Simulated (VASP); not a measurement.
# Cs2Se (P-3m1): band edges, masses and strain, part 2 of 11

The runs below take Cs2Se at its given cell and follow the band edges through several levels. The start is a computed cell from the Materials Project.

VASP 6.6.1, plane waves and PAW; the level of theory is named at each step.

So far: Starting point; Relaxation of the atoms.

## (3) Bands on a dense mesh

Level of this step: LDA; plane waves and PAW (Cs_sv, Se) (VASP).

A dense even mesh and a path are solved together, since either alone can miss a band edge.

Contents of INCAR:

```
SYSTEM = Cs2Se
PREC = Accurate
ENCUT = 400
EDIFF = 1E-06
NELM = 100
ISMEAR = 0
SIGMA = 0.02
LREAL = .FALSE.
ALGO = Normal
GGA = CA
NBANDS = 25
LORBIT = 11
LWAVE = .FALSE.
LCHARG = .FALSE.
KPAR = 4
ISIF = 2
```

Contents of POSCAR:

```
Cs2Se
1.0
    5.5050069140      0.0000000000      0.0000000000
   -2.7525034570      4.7674758360      0.0000000000
    0.0000000000      0.0000000000      6.6264140000
Cs Se
2 1
Direct
    0.6666666670      0.3333333330      0.7857068537
    0.3333333330      0.6666666670      0.2142931463
    0.0000000000      0.0000000000      0.0000000000
```

Contents of KPOINTS:

```
Automatic mesh
0
Gamma
8 8 6
0 0 0
```

Contents of KPOINTS_OPT:

```
Line mode
24
Line-mode
Reciprocal
  0.00000000   0.00000000   0.00000000 GAMMA
  0.50000000   0.00000000   0.00000000 M

  0.50000000   0.00000000   0.00000000 M
  0.33333333   0.33333333   0.00000000 K

  0.33333333   0.33333333   0.00000000 K
  0.00000000   0.00000000   0.00000000 GAMMA

  0.00000000   0.00000000   0.00000000 GAMMA
  0.00000000   0.00000000   0.50000000 A

  0.00000000   0.00000000   0.50000000 A
  0.50000000   0.00000000   0.50000000 L

  0.50000000   0.00000000   0.50000000 L
  0.33333333   0.33333333   0.50000000 H

  0.33333333   0.33333333   0.50000000 H
  0.00000000   0.00000000   0.50000000 A

  0.50000000   0.00000000   0.50000000 L
  0.50000000   0.00000000   0.00000000 M

  0.33333333   0.33333333   0.00000000 K
  0.33333333   0.33333333   0.50000000 H
```

PAW data sets: Cs_sv and Se (LDA family, release 64).

Started as:

```sh
> mpirun -np 4 vasp_std
```

The log of the run:

```text
[... set-up lines as in an earlier step ...]
 entering main loop
       N       E                     dE             d eps       ncg     rms          rms(c)
DAV:   1     0.129153093194E+03    0.12915E+03   -0.75989E+03  2500   0.613E+02
DAV:   2     0.223120070151E+01   -0.12692E+03   -0.12110E+03  3249   0.134E+02
DAV:   3    -0.108543890512E+02   -0.13086E+02   -0.13038E+02  3263   0.453E+01
DAV:   4    -0.110255235895E+02   -0.17113E+00   -0.17109E+00  2952   0.611E+00
DAV:   5    -0.110269497876E+02   -0.14262E-02   -0.14261E-02  3370   0.561E-01    0.376E+00
DAV:   6    -0.939102318803E+01    0.16359E+01   -0.24649E+00  2741   0.424E+00    0.189E+00
DAV:   7    -0.912964929650E+01    0.26137E+00   -0.11123E+00  3095   0.276E+00    0.119E+00
DAV:   8    -0.911601044790E+01    0.13639E-01   -0.23000E-01  2982   0.138E+00    0.495E-01
DAV:   9    -0.910707966641E+01    0.89308E-02   -0.28877E-01  2887   0.141E+00    0.503E-01
DAV:  10    -0.909764347138E+01    0.94362E-02   -0.25112E-02  2707   0.504E-01    0.237E-01
DAV:  11    -0.909473963447E+01    0.29038E-02   -0.34261E-02  2877   0.448E-01    0.890E-02
DAV:  12    -0.909422894845E+01    0.51069E-03   -0.50855E-03  2733   0.233E-01    0.434E-02
DAV:  13    -0.909423251379E+01   -0.35653E-05   -0.16601E-04  3057   0.433E-02    0.144E-02
DAV:  14    -0.909423127544E+01    0.12383E-05   -0.64882E-06  3019   0.105E-02    0.635E-03
DAV:  15    -0.909423029105E+01    0.98440E-06   -0.89130E-06  3101   0.767E-03
   1 F= -.90942303E+01 E0= -.90942303E+01  d E =-.147750E-26
 Start KPOINTS_OPT (optional k-point list driver)
k-point batch [1-50\216]
       N       E                     dE             ncg
DAV:   1    -0.370427522764E+04   -0.21642E+05     2500
DAV:   2    -0.976978636313E+04   -0.60655E+04     3135
DAV:   3    -0.104071033132E+05   -0.63732E+03     3294
DAV:   4    -0.104156084966E+05   -0.85052E+01     2983
DAV:   5    -0.104156815675E+05   -0.73071E-01     3248
DAV:   6    -0.104156824713E+05   -0.90382E-03     3103
DAV:   7    -0.104156824854E+05   -0.14054E-04     3235
DAV:   8    -0.104156824856E+05   -0.19656E-06     2454
[...]
k-point batch [201-216\216]
       N       E                     dE             ncg
DAV:   1     0.154695297179E+05   -0.98839E+04      800
DAV:   2     0.135838185536E+05   -0.18857E+04      990
DAV:   3     0.133963191204E+05   -0.18750E+03     1047
DAV:   4     0.133939172031E+05   -0.24019E+01      928
DAV:   5     0.133938961215E+05   -0.21082E-01     1070
DAV:   6     0.133938958395E+05   -0.28201E-03     1014
DAV:   7     0.133938958348E+05   -0.46989E-05     1062
DAV:   8     0.133938958347E+05   -0.79088E-07      773
```

Run time: 1.8 min. Hardware: 4 MPI ranks of Intel Xeon Platinum 8488C (Sapphire Rapids), shared host; peak memory 1.4 GiB; 6.8 min of CPU time.

From OUTCAR (step 3):

```text
The static configuration has the point symmetry D_3d.

 Found     50 irreducible k-points:

   k-points           NKPTS =     50   k-points in BZ     NKDIM =     50   number of bands    NBANDS=     25

   NELECT =      24.0000    total number of electrons

 E-fermi :   0.1298

 k-point     1 :       0.0000    0.0000    0.0000
  band No.  band energies     occupation
    ...
      8      -8.1675      2.00000
      9      -8.1675      2.00000
     10      -0.5943      2.00000
     11      -0.4534      2.00000
     12      -0.4534      2.00000
     13       1.0526      0.00000
     14       3.7207      0.00000
     15       4.2145      0.00000
     16       4.2145      0.00000
     17       4.8737      0.00000
    ...

 k-point     2 :       0.1250   -0.0000    0.0000
  band No.  band energies     occupation
    ...
      8      -8.1538      2.00000
      9      -8.1085      2.00000
     10      -0.5634      2.00000
     11      -0.4996      2.00000
     12      -0.4124      2.00000
     13       1.3308      0.00000
     14       3.3454      0.00000
     15       4.1482      0.00000
     16       4.1996      0.00000
     17       4.8734      0.00000
    ...

  Total       -0.8798069     -0.8798069     -0.3573006      0.0000000     -0.0000000      0.0000000
  in kB       -8.1053732     -8.1053732     -3.2916937      0.0000000     -0.0000000      0.0000000
  external PRESSURE =      -6.5008134 kB  Pullay stress =       0.0000000 kB

 POSITION                                       TOTAL-FORCE (eV/Angst)
 -----------------------------------------------------------------------------------
      2.75250      1.58916      5.20642         0.000000     -0.000000     -0.002988
     -0.00000      3.17832      1.42000        -0.000000      0.000000      0.002988
      0.00000      0.00000      0.00000        -0.000000      0.000000      0.000000
 -----------------------------------------------------------------------------------
    total drift:                                0.000000     -0.000000     -0.000000

  FREE ENERGIE OF THE ION-ELECTRON SYSTEM (eV)
  ---------------------------------------------------
  free  energy   TOTEN  =        -9.0942302910 eV

  energy  without entropy=       -9.0942302910  energy(sigma->0) =       -9.09423029

 total charge
# of ion       s       p       d       tot
------------------------------------------
    1        1.844   4.662   0.052   6.559
    2        1.844   4.662   0.052   6.559
    3        1.447   2.377   0.002   3.825
--------------------------------------------------
tot          5.136  11.702   0.107  16.944

[... 5 parts as in an earlier step ...]

[... 7 further parts left out ...]
```

Numbers from this step:

| Item | Value |
| --- | --- |
| SCF cycles | 15 |
| bands | 25 |
| irreducible k-points | 50 |
| Fermi energy | 0.1298 eV |
| pressure | -0.6501 GPa |
| least gap on mesh and path | 1.067 eV |
| least direct gap on mesh and path | 1.506 eV |

The electronic bands at the labelled points (eV, zero at the valence-band top; v1 is the highest filled band, c1 the lowest empty one):

| point | v4 | v3 | v2 | v1 | c1 | c2 | c3 | c4 |
| --- | --- | --- | --- | --- | --- | --- | --- | --- |
| Γ | -8.15 | -0.58 | -0.44 | -0.44 | 1.07 | 3.74 | 4.23 | 4.23 |
| 0.52 of the way | -8.02 | -0.64 | -0.29 | -0.28 | 1.96 | 2.93 | 3.59 | 4.20 |
| M | -8.01 | -0.61 | -0.16 | 0.00 | 2.58 | 2.79 | 2.87 | 4.36 |
| 0.52 of the way | -8.02 | -0.48 | -0.19 | -0.02 | 2.58 | 2.68 | 2.82 | 4.48 |
| K | -8.03 | -0.27 | -0.27 | -0.06 | 2.60 | 2.60 | 2.72 | 4.91 |
| 0.48 of the way | -8.01 | -0.57 | -0.38 | -0.16 | 2.12 | 2.86 | 3.35 | 4.35 |
| Γ | -8.15 | -0.58 | -0.44 | -0.44 | 1.07 | 3.74 | 4.23 | 4.23 |
| 0.48 of the way | -8.17 | -0.68 | -0.46 | -0.46 | 1.55 | 3.85 | 3.94 | 3.94 |
| A | -8.19 | -0.77 | -0.47 | -0.47 | 2.64 | 3.08 | 3.70 | 3.70 |
| 0.48 of the way | -8.06 | -0.64 | -0.36 | -0.32 | 2.60 | 3.35 | 3.89 | 4.02 |
| L | -7.93 | -0.63 | -0.14 | -0.06 | 2.75 | 3.21 | 3.73 | 4.48 |
| 0.52 of the way | -7.95 | -0.50 | -0.22 | -0.11 | 2.96 | 3.27 | 3.86 | 3.89 |
| H | -7.97 | -0.31 | -0.31 | -0.19 | 3.24 | 3.24 | 3.70 | 4.26 |
| 0.52 of the way | -8.04 | -0.56 | -0.44 | -0.23 | 2.64 | 3.39 | 3.79 | 4.05 |
| A | -8.19 | -0.77 | -0.47 | -0.47 | 2.64 | 3.08 | 3.70 | 3.70 |
| jump to L | -7.93 | -0.63 | -0.14 | -0.06 | 2.75 | 3.21 | 3.73 | 4.48 |
| 0.52 of the way | -7.98 | -0.62 | -0.16 | -0.03 | 2.72 | 2.89 | 3.20 | 4.42 |
| M | -8.01 | -0.61 | -0.16 | 0.00 | 2.58 | 2.79 | 2.87 | 4.36 |
| jump to K | -8.03 | -0.27 | -0.27 | -0.06 | 2.60 | 2.60 | 2.72 | 4.91 |
| 0.52 of the way | -7.99 | -0.29 | -0.29 | -0.13 | 2.87 | 2.87 | 3.13 | 4.63 |
| H | -7.97 | -0.31 | -0.31 | -0.19 | 3.24 | 3.24 | 3.70 | 4.26 |

Of the projections kept (Cs, Se), the largest for each band there; the rest of the weight can lie on other orbitals:

| point | v4 | v3 | v2 | v1 | c1 | c2 | c3 | c4 |
| --- | --- | --- | --- | --- | --- | --- | --- | --- |
| Γ | Cs 1.00 | Se 0.93 | Se 0.88 | Se 0.88 | Cs 0.69 | Se 0.53 | Cs 0.94 | Cs 0.94 |
| M | Cs 0.87 | Se 0.88 | Se 0.86 | Se 0.89 | Cs 0.97 | Cs 0.60 | Cs 0.91 | Cs 0.92 |
| K | Cs 0.85 | Se 0.85 | Se 0.85 | Se 0.92 | Cs 0.87 | Cs 0.87 | Cs 0.95 | Cs 0.97 |
| Γ | Cs 1.00 | Se 0.93 | Se 0.88 | Se 0.88 | Cs 0.69 | Se 0.53 | Cs 0.94 | Cs 0.94 |
| A | Cs 1.00 | Se 0.91 | Se 0.89 | Se 0.89 | Se 0.54 | Cs 0.63 | Cs 0.94 | Cs 0.94 |
| L | Cs 0.90 | Se 0.89 | Se 0.86 | Se 0.87 | Cs 0.93 | Cs 0.74 | Cs 0.95 | Cs 0.51 |

At this level the gap is 1.07 eV.

The path shows an indirect gap of 1.07 eV (valence top at M, conduction bottom at Γ). The least direct gap is 1.51 eV.

## (4) Effective masses

Masses follow from the curvature at each edge; two step lengths test the parabola and the numerical noise.

Contents of INCAR:

```
SYSTEM = Cs2Se
PREC = Accurate
ENCUT = 400
EDIFF = 1E-08
NELM = 100
ISMEAR = 0
SIGMA = 0.02
LREAL = .FALSE.
ALGO = Normal
GGA = CA
NBANDS = 18
LORBIT = 11
LWAVE = .FALSE.
LCHARG = .FALSE.
KPAR = 4
```

POSCAR is that of step 3.

Contents of KPOINTS:

```
Automatic mesh
0
Gamma
6 6 4
0 0 0
```

Contents of KPOINTS_OPT:

```
points round the band edges
26
Reciprocal
  0.5000000000  -0.0000000000   0.0000000000 1
  0.0000000000   0.0000000000   0.0000000000 1
  0.4929908075   0.0035045962   0.0000000000 1
  0.5070091925  -0.0035045962   0.0000000000 1
  0.5000000000  -0.0060701388   0.0000000000 1
  0.5000000000   0.0060701388   0.0000000000 1
  0.5000000000   0.0000000000  -0.0084370123 1
  0.5000000000   0.0000000000   0.0084370123 1
  0.4737155281   0.0131422359   0.0000000000 1
  0.5262844719  -0.0131422359   0.0000000000 1
  0.5000000000  -0.0227630204   0.0000000000 1
  0.5000000000   0.0227630204   0.0000000000 1
  0.5000000000   0.0000000000  -0.0316387963 1
  0.5000000000   0.0000000000   0.0316387963 1
 -0.0070091925   0.0035045962   0.0000000000 1
  0.0070091925  -0.0035045962   0.0000000000 1
  0.0000000000  -0.0060701388   0.0000000000 1
  0.0000000000   0.0060701388   0.0000000000 1
  0.0000000000   0.0000000000  -0.0084370123 1
  0.0000000000   0.0000000000   0.0084370123 1
 -0.0262844719   0.0131422359   0.0000000000 1
  0.0262844719  -0.0131422359   0.0000000000 1
  0.0000000000  -0.0227630204   0.0000000000 1
  0.0000000000   0.0227630204   0.0000000000 1
  0.0000000000   0.0000000000  -0.0316387963 1
  0.0000000000   0.0000000000   0.0316387963 1
```

Started as:

```sh
> mpirun -np 4 vasp_std
```

The log of the run:

```text
[... set-up lines as in an earlier step ...]
 entering main loop
       N       E                     dE             d eps       ncg     rms          rms(c)
DAV:   1     0.137833533462E+03    0.13783E+03   -0.78410E+03   864   0.852E+02
DAV:   2     0.298208964133E+01   -0.13485E+03   -0.13134E+03  1126   0.169E+02
DAV:   3    -0.108364823038E+02   -0.13819E+02   -0.13802E+02   948   0.603E+01
DAV:   4    -0.110255048950E+02   -0.18902E+00   -0.18898E+00  1248   0.865E+00
DAV:   5    -0.110269372658E+02   -0.14324E-02   -0.14323E-02  1088   0.685E-01    0.376E+00
DAV:   6    -0.939338502551E+01    0.16336E+01   -0.38101E+00   922   0.589E+00    0.196E+00
DAV:   7    -0.912734446578E+01    0.26604E+00   -0.14291E+00  1112   0.375E+00    0.115E+00
DAV:   8    -0.910831630881E+01    0.19028E-01   -0.20762E-01   974   0.165E+00    0.391E-01
DAV:   9    -0.910257926459E+01    0.57370E-02   -0.28935E-01  1010   0.169E+00    0.448E-01
DAV:  10    -0.909448409260E+01    0.80952E-02   -0.30473E-02   938   0.674E-01    0.143E-01
DAV:  11    -0.909454008338E+01   -0.55991E-04   -0.19423E-02   962   0.376E-01    0.737E-02
DAV:  12    -0.909417831929E+01    0.36176E-03   -0.32115E-03   944   0.202E-01    0.119E-02
DAV:  13    -0.909419938864E+01   -0.21069E-04   -0.18840E-04  1092   0.564E-02    0.968E-03
DAV:  14    -0.909419932337E+01    0.65271E-07   -0.33117E-06  1106   0.925E-03    0.442E-03
DAV:  15    -0.909419816254E+01    0.11608E-05   -0.56668E-06   966   0.779E-03    0.125E-03
DAV:  16    -0.909419819113E+01   -0.28591E-07   -0.95077E-07   972   0.407E-03    0.823E-04
DAV:  17    -0.909419817858E+01    0.12551E-07   -0.92583E-08  1032   0.112E-03    0.567E-04
DAV:  18    -0.909419818020E+01   -0.16244E-08   -0.64307E-09   738   0.402E-04
   1 F= -.90941982E+01 E0= -.90941982E+01  d E =-.104604E-18
 Start KPOINTS_OPT (optional k-point list driver)
k-point batch [1-24\26]
       N       E                     dE             ncg
DAV:   1    -0.151910125350E+04   -0.77361E+04      864
DAV:   2    -0.464057076201E+04   -0.31215E+04     1078
DAV:   3    -0.499901372752E+04   -0.35844E+03      958
DAV:   4    -0.500501229737E+04   -0.59986E+01     1288
DAV:   5    -0.500504606730E+04   -0.33770E-01     1076
DAV:   6    -0.500504645600E+04   -0.38871E-03     1216
DAV:   7    -0.500504646160E+04   -0.55975E-05     1130
DAV:   8    -0.500504646169E+04   -0.92066E-07     1184
DAV:   9    -0.500504646170E+04   -0.15352E-08      962
k-point batch [25-26\26]
       N       E                     dE             ncg
DAV:   1     0.578482621464E+04   -0.28991E+03       72
DAV:   2     0.550721838785E+04   -0.27761E+03       92
DAV:   3     0.547603442194E+04   -0.31184E+02       78
DAV:   4     0.547552554043E+04   -0.50888E+00      112
DAV:   5     0.547552238011E+04   -0.31603E-02       88
DAV:   6     0.547552233904E+04   -0.41075E-04      104
DAV:   7     0.547552233843E+04   -0.61374E-06       96
DAV:   8     0.547552233842E+04   -0.10278E-07      104
DAV:   9     0.547552233842E+04   -0.16371E-09       72
```

It took 26 s on 4 MPI ranks; peak memory 0.94 GiB; 84 s of CPU time.

OUTCAR, selected parts (step 4):

```text
The static configuration has the point symmetry D_3d.

 Found     24 irreducible k-points:

   NELECT =      24.0000    total number of electrons

 E-fermi :   0.1034

 k-point     1 :       0.0000    0.0000    0.0000
  band No.  band energies     occupation
    ...
      8      -8.1674      2.00000
      9      -8.1674      2.00000
     10      -0.5948      2.00000
     11      -0.4538      2.00000
     12      -0.4538      2.00000
     13       1.0525      0.00000
     14       3.7204      0.00000
     15       4.2145      0.00000
     16       4.2145      0.00000
     17       4.8737      0.00000
    ...

 k-point     2 :       0.1667    0.0000    0.0000
  band No.  band energies     occupation
    ...
      8      -8.1458      2.00000
      9      -8.0816      2.00000
     10      -0.5984      2.00000
     11      -0.4528      2.00000
     12      -0.3840      2.00000
     13       1.5072      0.00000
     14       3.1901      0.00000
     15       3.9874      0.00000
     16       4.1880      0.00000
     17       4.9140      0.00000
    ...

  Total       -0.8768832     -0.8768832     -0.3531175      0.0000000      0.0000000     -0.0000000
  in kB       -8.0784381     -8.0784381     -3.2531562      0.0000000      0.0000000     -0.0000000
  external PRESSURE =      -6.4700108 kB  Pullay stress =       0.0000000 kB

 POSITION                                       TOTAL-FORCE (eV/Angst)
 -----------------------------------------------------------------------------------
      2.75250      1.58916      5.20642        -0.000000      0.000000     -0.003101
     -0.00000      3.17832      1.42000         0.000000     -0.000000      0.003101
      0.00000      0.00000      0.00000        -0.000000      0.000000      0.000000
 -----------------------------------------------------------------------------------
    total drift:                                0.000000     -0.000000     -0.000000

  FREE ENERGIE OF THE ION-ELECTRON SYSTEM (eV)
  ---------------------------------------------------
  free  energy   TOTEN  =        -9.0941981802 eV

  energy  without entropy=       -9.0941981802  energy(sigma->0) =       -9.09419818

 total charge
# of ion       s       p       d       tot
------------------------------------------
    1        1.844   4.662   0.052   6.559
    2        1.844   4.662   0.052   6.559
    3        1.447   2.377   0.002   3.826
--------------------------------------------------
tot          5.136  11.702   0.107  16.944

[... 8 parts as in an earlier step ...]

[... 5 further parts left out ...]
```

This step gave:

| Item | Value |
| --- | --- |
| SCF cycles | 18 |
| bands | 18 |
| irreducible k-points | 24 |
| Fermi energy | 0.1034 eV |
| pressure | -0.6470 GPa |

Central differences; holes have negative curvature. Effective masses along the Cartesian axes:

| edge | band from the gap | direction | step (Å⁻¹) | mass (electron masses) |
| --- | --- | --- | --- | --- |
| VBM | -1 | x | 0.008 | -1.307 |
| VBM | -1 | y | 0.008 | -2.73 |
| VBM | -1 | z | 0.008 | -4.261 |
| VBM | -1 | x | 0.03 | -1.312 |
| VBM | -1 | y | 0.03 | -2.753 |
| VBM | -1 | z | 0.03 | -4.156 |
| CBM | 1 | x | 0.008 | 0.3255 |
| CBM | 1 | y | 0.008 | 0.3255 |
| CBM | 1 | z | 0.008 | 0.3741 |
| CBM | 1 | x | 0.03 | 0.3272 |
| CBM | 1 | y | 0.03 | 0.3272 |
| CBM | 1 | z | 0.03 | 0.3749 |

The run ends at a pressure of -0.65 GPa, with forces up to 0.0031 eV/Å.

[end of part 2 of 11]

[Lines on the potential files, build, host, timing and source positions are cut from VASP's logs without a mark.]

[Logs are printed without paths, hosts, clocks, repeated set-up lines and the standing remarks that a program may print on its own settings, such as how far it seeks lower states.]

[Hosts, paths, dates, database ids (printed as entryN), source tags and the programs' standing remarks are cut or masked in the printed files.]

[In band tables of VASP the shares of atoms and orbitals are scaled to a sum of 1 inside the atoms' spheres.]

[Gaps and slopes under strain along one axis are those of the sampled path and mesh points; where strain splits equal valleys, another of them can be the edge.]
